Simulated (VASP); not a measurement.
Set up this calculation in VASP 6.6.1, as the native input.

```
Task                   : single point
Functional             : PBE
Potentials or basis    : VASP PAW PBE potentials, release 64 (Hg, O)
Cutoff                 : 520 eV
k mesh                 : 2 × 2 × 2
Occupations            : fermi-dirac, width 0.05 eV
Spin                   : no spin polarisation
Dipole correction      : no
Further INCAR settings : LREAL = Auto; ALGO = Fast; EDIFF = 1e-06; NBANDS = 110
```

The structure of Hg8O15 (a cell with a defect) lies in POSCAR:

```
Hg8O15
1.0
    6.1008900000      0.0000000000      0.0000000000
    0.0000000000      6.0306500000      0.0000000000
    0.0000000000      0.0000000000      9.6329840000
Hg O
8 15
Direct
    0.0040353129     -0.0017467437      0.0014570771
    0.5026401066      0.0209902747      0.2525027551
    0.5064361101      0.4932428511      0.0275812770
   -0.0234973914      0.4943050915      0.2523557602
   -0.0019618449     -0.0020807044      0.5011597652
    0.5004128906     -0.0022838334      0.7514225083
    0.4892432088      0.5097155365      0.4744797666
    0.0010526333      0.4973306360      0.7515512327
    0.0749467701      0.0672078466      0.2095203314
    0.4296117452      0.9407083814      0.4598551186
    0.9347841053      0.5677996568      0.0404926449
    0.9266829922      0.9289464651      0.2925779800
    0.5748980886      0.0607868140      0.0400028693
    0.5399459751      0.4619578321      0.2540846118
    0.0626718397      0.4324736140      0.4597424848
    0.0733217613      0.0677145913      0.7087431060
    0.4343733455      0.9117541227      0.9590381340
    0.5631838961      0.4359045874      0.7966472279
    0.9138201148      0.5663570262      0.5453859365
    0.9292624519      0.9288136436      0.7943722319
    0.5690194381      0.0855474949      0.5452231624
    0.4315512983      0.5664928324      0.7021449428
    0.0879412676      0.4330873123      0.9592089014
```

These files were run (other wordings do the same):

INCAR

```
ALGO = Fast ; EDIFF = 1E-6
ENCUT = 520 ; GGA = PE
ISIF = 2 ; ISMEAR = -1
LASPH = T ; LCHARG = T
LELF = T ; LREAL = Auto
LVHAR = T ; LWAVE = F
NBANDS = 110 ; NELM = 100
PREC = Accurate ; SIGMA = 0.05
```

KPOINTS

```
k-points
0
Gamma
  2 2 2
```

Potentials or basis: VASP PAW PBE potentials, release 64 (Hg, O).

The run is started by

```console
$ cat potpaw_PBE.64/Hg/POTCAR potpaw_PBE.64/O/POTCAR > POTCAR
$ mpirun -np 1 vasp_std > vasp.out
```

It gave:

```
Pressure               : 3.0 GPa
Largest force          : 0.265 eV/Å
Band gap on the k mesh : 0.09 eV, indirect (least direct gap 0.14 eV)
```

Caveat: the k mesh is coarse (spacing up to 0.52 Å⁻¹), so the values aren't converged; spin-orbit coupling is left out, which moves the levels of the heavy elements.

Wall time 4.6 min on 1 thread of Intel(R) Xeon(R) 6975P-C (Granite Rapids) (shared host), peak memory 0.5 GiB.
